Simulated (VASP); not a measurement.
# GaIr (R3m) in VASP: notebook

GaIr is run at these levels: PBEsol; tasks: electric field gradients.

Everything below comes from runs of VASP 6.6.1. Logs are shortened: lines on timing, memory, paths and dates and some standing lists are left out, and cuts for length are marked.

### 1 The cell of the first run

It takes space group R3m (No. 160, trigonal). Conventional cell: a = 4.248 Å, b = 4.248 Å, c = 5.203 Å, α = 90.00°, β = 90.00°, γ = 120.00°. Ga (site symmetry 3m) has 8 Ir at 2.45 to 2.76 Å and 6 Ga at 3.00 Å within 3.2 Å. Ir (site symmetry 3m) has 8 Ga at 2.45 to 2.76 Å and 6 Ir at 3.00 Å within 3.2 Å.

### 2 Electric field gradients, PBEsol (shortest bond scaled by 0.94)

Input file INCAR:

```
SYSTEM = GaIr
  PREC = Accurate
  ENCUT = 520
  EDIFF = 1E-8
  ISMEAR = -1
  SIGMA = 0.05
  LREAL = .FALSE.
  LASPH = .TRUE.
  NELM = 60
  ALGO = Normal
  ISIF = 2
  LWAVE = .FALSE.
  LCHARG = .FALSE.
  GGA = PS
  LEFG = .TRUE.
  NBANDS = 18
```

Input file KPOINTS:

```
regular mesh
0
G
  10 10 10
  0 0 0
```

Input file POSCAR:

```
GaIr
1.0
    3.0040000000      0.0000000000      0.0000000000
    0.0000000000      3.0040000000      0.0000000000
    0.0000000000      0.0000000000      3.0040000000
Ga Ir
1 1
Direct
   -0.0150000000     -0.0150000000     -0.0150000000
    0.5150000000      0.5150000000      0.5150000000
```

Potentials or basis: VASP PAW PBE potentials, release 64 (Ga_d, Ir).

The run is started by

```
$ cat potpaw_PBE.64/Ga_d/POTCAR potpaw_PBE.64/Ir/POTCAR > POTCAR
$ mpirun -np 1 vasp_std > vasp.out
```

OUTCAR:

```text
SYSTEM = GaIr
   PREC = Accurate
   ENCUT = 520
   EDIFF = 1E-8
   ISMEAR = -1
   LREAL = .FALSE.
   LASPH = .TRUE.
   NELM = 60
   ISIF = 2
   GGA = PS

 ion  position               nearest neighbor table
   1  0.985  0.985  0.985-   2 2.45   2 2.55   2 2.55   2 2.55   2 2.66   2 2.66   2 2.66   2 2.76

   2  0.515  0.515  0.515-   1 2.45   1 2.55   1 2.55   1 2.55   1 2.66   1 2.66   1 2.66   1 2.76

  LATTYP: Found a simple cubic cell.
 ALAT       =     3.0040000000

  Lattice vectors:

 A1 = (   3.0040000000,   0.0000000000,   0.0000000000)
 A2 = (   0.0000000000,   3.0040000000,   0.0000000000)
 A3 = (   0.0000000000,   0.0000000000,   3.0040000000)

Analysis of symmetry for initial positions (statically):
=====================================================================
 Subroutine PRICEL returns:
 Original cell was already a primitive cell.

 Routine SETGRP: Setting up the symmetry group for a
 simple cubic supercell.

 Subroutine GETGRP returns: Found  6 space group operations
 (whereof  6 operations were pure point group operations)
 out of a pool of 48 trial point group operations.

The static configuration has the point symmetry C_3v.

Analysis of symmetry for dynamics (positions and initial velocities):
=====================================================================
 Subroutine PRICEL returns:
 Original cell was already a primitive cell.

 Routine SETGRP: Setting up the symmetry group for a
 simple cubic supercell.

 Subroutine GETGRP returns: Found  6 space group operations
 (whereof  6 operations were pure point group operations)
 out of a pool of 48 trial point group operations.

The dynamic configuration has the point symmetry C_3v.

 Subroutine INISYM returns: Found  6 space group operations
 (whereof  6 operations are pure point group operations),
 and found     1 'primitive' translations

----------------------------------------------------------------------------------------

                                     Primitive cell

  volume of cell :      27.1081

  direct lattice vectors                    reciprocal lattice vectors
     3.004000000  0.000000000  0.000000000     0.332889481  0.000000000  0.000000000
     0.000000000  3.004000000  0.000000000     0.000000000  0.332889481  0.000000000
[... 116 lines left out ...]
 non-spin polarized calculation
  energy-cutoff  :      520.00
  volume of cell :       27.11
 maximum number of plane-waves:       740
 NGX is ok and might be reduce to    24
   NGX = 11   NGY = 11   NGZ = 11

 number of electron      22.0000000 magnetization

 Free energy of the ion-electron system (eV)
  ---------------------------------------------------
  ext. energy  EPLUGINS =         0.00000000
  ---------------------------------------------------
  free energy    TOTEN  =       -13.90034907 eV

  energy without entropy =      -13.89490683  energy(sigma->0) =      -13.89762795

 E-fermi :  10.0446     XC(G=0): -13.6493

 val. band max:        9.9998112556   @ k =   0.5000   0.3000   0.3000
 cond. band min:      10.0556364496   @ k =  -0.3000   0.5000   0.3000
 fundamental gap:      0.0558251940
 Fermi energy:        10.0445548773

 k-point     1 :       0.0000    0.0000    0.0000
  band No.  band energies     occupation
      1      -5.5731      2.00000
      2      -5.5731      2.00000
      3      -5.3171      2.00000
      4      -5.2960      2.00000
      5      -5.2960      2.00000
      6      -3.0618      2.00000
[... 481 lines left out ...]
      5      -5.2926      2.00000
      6       0.1586      2.00000
[... 10 lines left out ...]
     17      25.0046      0.00000
     18      25.4377      0.00000

 [... further k-points ...]
[... 5 lines left out ...]
  --------------------------------------------------------------------------------------
  -------------------------------------------------------------------------------------
  Total        1.1641038      1.1641038      1.1641038      0.3401948      0.3401948      0.3401948
  in kB       68.8022267     68.8022267     68.8022267     20.1065930     20.1065930     20.1065930
  external PRESSURE =      68.8022267 kB  Pullay stress =       0.0000000 kB

 VOLUME and BASIS-vectors are now :
 -----------------------------------------------------------------------------
  energy-cutoff  :      520.00
  volume of cell :       27.11
      direct lattice vectors                 reciprocal lattice vectors
     3.004000000  0.000000000  0.000000000     0.332889481  0.000000000  0.000000000
     0.000000000  3.004000000  0.000000000     0.000000000  0.332889481  0.000000000
     0.000000000  0.000000000  3.004000000     0.000000000  0.000000000  0.332889481

 POSITION                                       TOTAL-FORCE (eV/Angst)
 -----------------------------------------------------------------------------------
      2.95894      2.95894      2.95894         0.663243      0.663243      0.663243
      1.54706      1.54706      1.54706        -0.663243     -0.663243     -0.663243
 -----------------------------------------------------------------------------------
    total drift:                               -0.000353     -0.000353     -0.000325

  FREE ENERGIE OF THE ION-ELECTRON SYSTEM (eV)
  ---------------------------------------------------
  free  energy   TOTEN  =       -13.9003490738 eV

  energy  without entropy=      -13.8949068326  energy(sigma->0) =      -13.89762795

 Electric field gradients (V/A^2)
---------------------------------------------------------------------
 ion       V_xx      V_yy      V_zz      V_xy      V_xz      V_yz
---------------------------------------------------------------------
   1      -0.000    -0.000    -0.000    -2.365    -2.365    -2.365
   2      -0.000    -0.000     0.000    -4.890    -4.890    -4.890
---------------------------------------------------------------------

 Electric field gradients after diagonalization (V/A^2)
 (convention: |V_zz| > |V_xx| > |V_yy|)
----------------------------------------------------------------------
 ion       V_xx      V_yy      V_zz     asymmetry (V_yy - V_xx)/ V_zz
----------------------------------------------------------------------
   1       2.365     2.365    -4.729       0.000
   2       4.890     4.890    -9.781       0.000
----------------------------------------------------------------------

           NMR quadrupolar parameters

 Cq : quadrupolar parameter    Cq=e*Q*V_zz/h
 eta: asymmetry parameters     (V_yy - V_xx)/ V_zz
 Q  : nuclear electric quadrupole moment in mb (millibarn)
----------------------------------------------------------------------
 ion       Cq(MHz)       eta       Q (mb)
----------------------------------------------------------------------
   1      -0.011       0.000       1.000
   2      -0.024       0.000       1.000
----------------------------------------------------------------------
```

OSZICAR:

```text
N       E                     dE             d eps       ncg     rms          rms(c)
DAV:   1     0.127019631100E+03    0.12702E+03   -0.11094E+04  4670   0.212E+03
DAV:   2    -0.650120739901E+01   -0.13352E+03   -0.12768E+03  4228   0.363E+02
DAV:   3    -0.143663621307E+02   -0.78652E+01   -0.77699E+01  4636   0.827E+01
DAV:   4    -0.144768571955E+02   -0.11050E+00   -0.11043E+00  4910   0.968E+00
DAV:   5    -0.144793887173E+02   -0.25315E-02   -0.25313E-02  5272   0.136E+00    0.132E+01
DAV:   6    -0.139934278500E+02    0.48596E+00   -0.15920E+00  4598   0.117E+01    0.422E+00
DAV:   7    -0.139234919559E+02    0.69936E-01   -0.11009E-01  6090   0.703E+00    0.261E+00
DAV:   8    -0.139014895223E+02    0.22002E-01   -0.24736E-02  6224   0.144E+00    0.350E-01
DAV:   9    -0.139003614030E+02    0.11281E-02   -0.19063E-03  5276   0.783E-01    0.449E-02
DAV:  10    -0.139003511711E+02    0.10232E-04   -0.10334E-04  5430   0.109E-01    0.268E-02
DAV:  11    -0.139003484781E+02    0.26930E-05   -0.11212E-05  6046   0.475E-02    0.571E-03
DAV:  12    -0.139003490946E+02   -0.61651E-06   -0.10348E-06  5278   0.106E-02    0.837E-04
DAV:  13    -0.139003490596E+02    0.34993E-07   -0.41333E-08  4706   0.352E-03    0.387E-04
DAV:  14    -0.139003490752E+02   -0.15596E-07   -0.38016E-09  2538   0.793E-04    0.778E-05
DAV:  15    -0.139003490738E+02    0.14438E-08   -0.90935E-10  2362   0.332E-04
   1 F= -.13900349E+02 E0= -.13897628E+02  d E =-.544224E-02
```

Wall time 36 s (1 thread of Intel Xeon 8481C, shared host); peak memory 0.19 GiB.

Results:

```yaml
Free_energy: -13.9003 eV
Pressure: 6.9 GPa
Largest_force: 1.149 eV/Å
Band_gap_on_the_k_mesh: zero (bands 11 and 12 overlap by 0.72 eV)
Largest_electric_field_gradient_by_atom: Ga -4.7; Ir -9.8 V/Å²
```

Forces in eV/Å, atoms in the order of the input:
```
Ga   0.663  0.663  0.663
Ir  -0.663 -0.663 -0.663
```

Electric field gradients, principal values (V/Å²):
```csv
atom,least,middle,greatest (by size)
1 Ga,2.365,2.365,-4.729
2 Ir,4.890,4.890,-9.781
```

Caveat: the cell differs from its parent crystal (shortest bond scaled by 0.94); the cell stands under pressure; without QUAD_EFG the Cq values of the log hold for a quadrupole moment of 1 mb, not for the nuclei; the PAW data sets were made with another functional, which shifts forces and pressure a little; spin-orbit coupling is left out, which moves the levels of the heavy elements.

### 3 Electric field gradients, PBEsol (shortest bond scaled by 0.88)

Input file INCAR:

```
PREC = Accurate ; ENCUT = 520
EDIFF = 1E-8 ; ISMEAR = -1
SIGMA = 0.05 ; LREAL = False
LASPH = True ; NELM = 80
ALGO = Normal ; ISIF = 2
LWAVE = False ; LCHARG = False
GGA = PS ; LEFG = True
NBANDS = 18
```

Input file KPOINTS:

```
Automatic mesh
0
Gamma
  10 10 10
```

Input file POSCAR:

```
GaIr
1.0
    3.0040000000      0.0000000000      0.0000000000
    0.0000000000      3.0040000000      0.0000000000
    0.0000000000      0.0000000000      3.0040000000
Ga Ir
1 1
Direct
   -0.0300000000     -0.0300000000     -0.0300000000
    0.5300000000      0.5300000000      0.5300000000
```

Potentials or basis: VASP PAW PBE potentials, release 64 (Ga_d, Ir).

The run is started by

```
$ cat potpaw_PBE.64/Ga_d/POTCAR potpaw_PBE.64/Ir/POTCAR > POTCAR
$ mpirun -np 1 vasp_std > vasp.out
```

OUTCAR:

```text
PREC = Accurate
   ENCUT = 520
   EDIFF = 1E-8
   ISMEAR = -1
   LREAL = False
   LASPH = True
   NELM = 80
   ISIF = 2
   GGA = PS

 ion  position               nearest neighbor table
   1  0.970  0.970  0.970-   2 2.29   2 2.51   2 2.51   2 2.51   2 2.72   2 2.72   2 2.72   2 2.91

   2  0.530  0.530  0.530-   1 2.29   1 2.51   1 2.51   1 2.51   1 2.72   1 2.72   1 2.72   1 2.91

  LATTYP: Found a simple cubic cell.
 ALAT       =     3.0040000000

  Lattice vectors:

 A1 = (   3.0040000000,   0.0000000000,   0.0000000000)
 A2 = (   0.0000000000,   3.0040000000,   0.0000000000)
 A3 = (   0.0000000000,   0.0000000000,   3.0040000000)

Analysis of symmetry for initial positions (statically):
=====================================================================
 Subroutine PRICEL returns:
 Original cell was already a primitive cell.

[... 694 lines left out ...]
  energy-cutoff  :      520.00
  volume of cell :       27.11
      direct lattice vectors                 reciprocal lattice vectors
     3.004000000  0.000000000  0.000000000     0.332889481  0.000000000  0.000000000
     0.000000000  3.004000000  0.000000000     0.000000000  0.332889481  0.000000000
     0.000000000  0.000000000  3.004000000     0.000000000  0.000000000  0.332889481

 POSITION                                       TOTAL-FORCE (eV/Angst)
 -----------------------------------------------------------------------------------
      2.91388      2.91388      2.91388         1.718073      1.718073      1.718073
      1.59212      1.59212      1.59212        -1.718073     -1.718073     -1.718073
 -----------------------------------------------------------------------------------
    total drift:                               -0.000139     -0.000139     -0.000150

  FREE ENERGIE OF THE ION-ELECTRON SYSTEM (eV)
  ---------------------------------------------------
  free  energy   TOTEN  =       -13.5922585403 eV

  energy  without entropy=      -13.5876259202  energy(sigma->0) =      -13.58994223

 Electric field gradients (V/A^2)
---------------------------------------------------------------------
 ion       V_xx      V_yy      V_zz      V_xy      V_xz      V_yz
---------------------------------------------------------------------
   1       0.000    -0.000     0.000    -9.348    -9.348    -9.348
   2       0.000     0.000    -0.000   -20.926   -20.926   -20.926
---------------------------------------------------------------------

 Electric field gradients after diagonalization (V/A^2)
 (convention: |V_zz| > |V_xx| > |V_yy|)
----------------------------------------------------------------------
 ion       V_xx      V_yy      V_zz     asymmetry (V_yy - V_xx)/ V_zz
----------------------------------------------------------------------
   1       9.348     9.348   -18.697       0.000
   2      20.926    20.926   -41.852       0.000
----------------------------------------------------------------------

           NMR quadrupolar parameters

 Cq : quadrupolar parameter    Cq=e*Q*V_zz/h
 eta: asymmetry parameters     (V_yy - V_xx)/ V_zz
 Q  : nuclear electric quadrupole moment in mb (millibarn)
----------------------------------------------------------------------
 ion       Cq(MHz)       eta       Q (mb)
----------------------------------------------------------------------
   1      -0.045       0.000       1.000
   2      -0.101       0.000       1.000
----------------------------------------------------------------------
```

OSZICAR:

```text
N       E                     dE             d eps       ncg     rms          rms(c)
DAV:   1     0.136954369032E+03    0.13695E+03   -0.10860E+04  4474   0.216E+03
DAV:   2    -0.508126249935E+01   -0.14204E+03   -0.13592E+03  4180   0.381E+02
DAV:   3    -0.140371097813E+02   -0.89558E+01   -0.88659E+01  4680   0.877E+01
DAV:   4    -0.141668839321E+02   -0.12977E+00   -0.12968E+00  4858   0.106E+01
DAV:   5    -0.141698072547E+02   -0.29233E-02   -0.29231E-02  5274   0.147E+00    0.138E+01
DAV:   6    -0.136926659007E+02    0.47714E+00   -0.14640E+00  4622   0.112E+01    0.455E+00
DAV:   7    -0.136151856392E+02    0.77480E-01   -0.11383E-01  6138   0.711E+00    0.272E+00
DAV:   8    -0.135934441548E+02    0.21741E-01   -0.27287E-02  6160   0.145E+00    0.346E-01
DAV:   9    -0.135922996306E+02    0.11445E-02   -0.25507E-03  5190   0.929E-01    0.531E-02
DAV:  10    -0.135922619483E+02    0.37682E-04   -0.24255E-04  5864   0.209E-01    0.246E-02
DAV:  11    -0.135922578564E+02    0.40919E-05   -0.26355E-05  5714   0.758E-02    0.584E-03
DAV:  12    -0.135922585360E+02   -0.67957E-06   -0.21902E-06  5988   0.153E-02    0.123E-03
DAV:  13    -0.135922585617E+02   -0.25700E-07   -0.36934E-08  4788   0.183E-03    0.559E-04
DAV:  14    -0.135922585356E+02    0.26084E-07   -0.16441E-08  2616   0.207E-03    0.599E-05
DAV:  15    -0.135922585403E+02   -0.46712E-08   -0.22259E-09  2394   0.546E-04
   1 F= -.13592259E+02 E0= -.13589942E+02  d E =-.463262E-02
```

It took 68 s on 1 thread of AMD EPYC 7R13 (Zen 3), shared host; peak memory 0.15 GiB.

What came out:

* Free energy: -13.5923 eV
* Pressure: 14.7 GPa
* Largest force: 2.976 eV/Å
* Band gap on the k mesh: zero (bands 11 and 12 overlap by 0.84 eV)
* Largest electric field gradient by atom: Ga -18.7; Ir -41.9 V/Å²

Forces in eV/Å, atoms in the order of the input:
```
Ga   1.718  1.718  1.718
Ir  -1.718 -1.718 -1.718
```

Stress tensor (GPa, compression positive):
```
14.68  8.55  8.55
 8.55 14.68  8.55
 8.55  8.55 14.68
```

Levels at points of the mesh, in eV from the Fermi level:
```csv
k point,band 9,band 10,band 11,band 12,band 13,band 14
"(0.00, 0.00, 0.00)",-1.71,-1.56,-1.56,4.16,4.16,4.16
"(0.50, 0.00, 0.00)",-3.75,-3.62,-1.46,0.22,8.01,9.56
"(0.50, 0.50, 0.00)",-3.43,-2.61,-2.55,-0.26,2.79,3.46
"(0.50, 0.50, 0.50)",-1.47,-0.15,-0.15,3.00,3.31,3.31
```

Electric field gradients, principal values (V/Å²):
| atom | least | middle | greatest (by size) |
| --- | --- | --- | --- |
| 1 Ga | 9.348 | 9.348 | -18.697 |
| 2 Ir | 20.926 | 20.926 | -41.852 |

Caveat: the cell differs from its parent crystal (shortest bond scaled by 0.88); the cell stands under pressure; without QUAD_EFG the Cq values of the log hold for a quadrupole moment of 1 mb, not for the nuclei; the PAW data sets were made with another functional, which shifts forces and pressure a little; spin-orbit coupling is left out, which moves the levels of the heavy elements.

The gap in the log of VASP goes by the Fermi energy; the results here count the filled bands.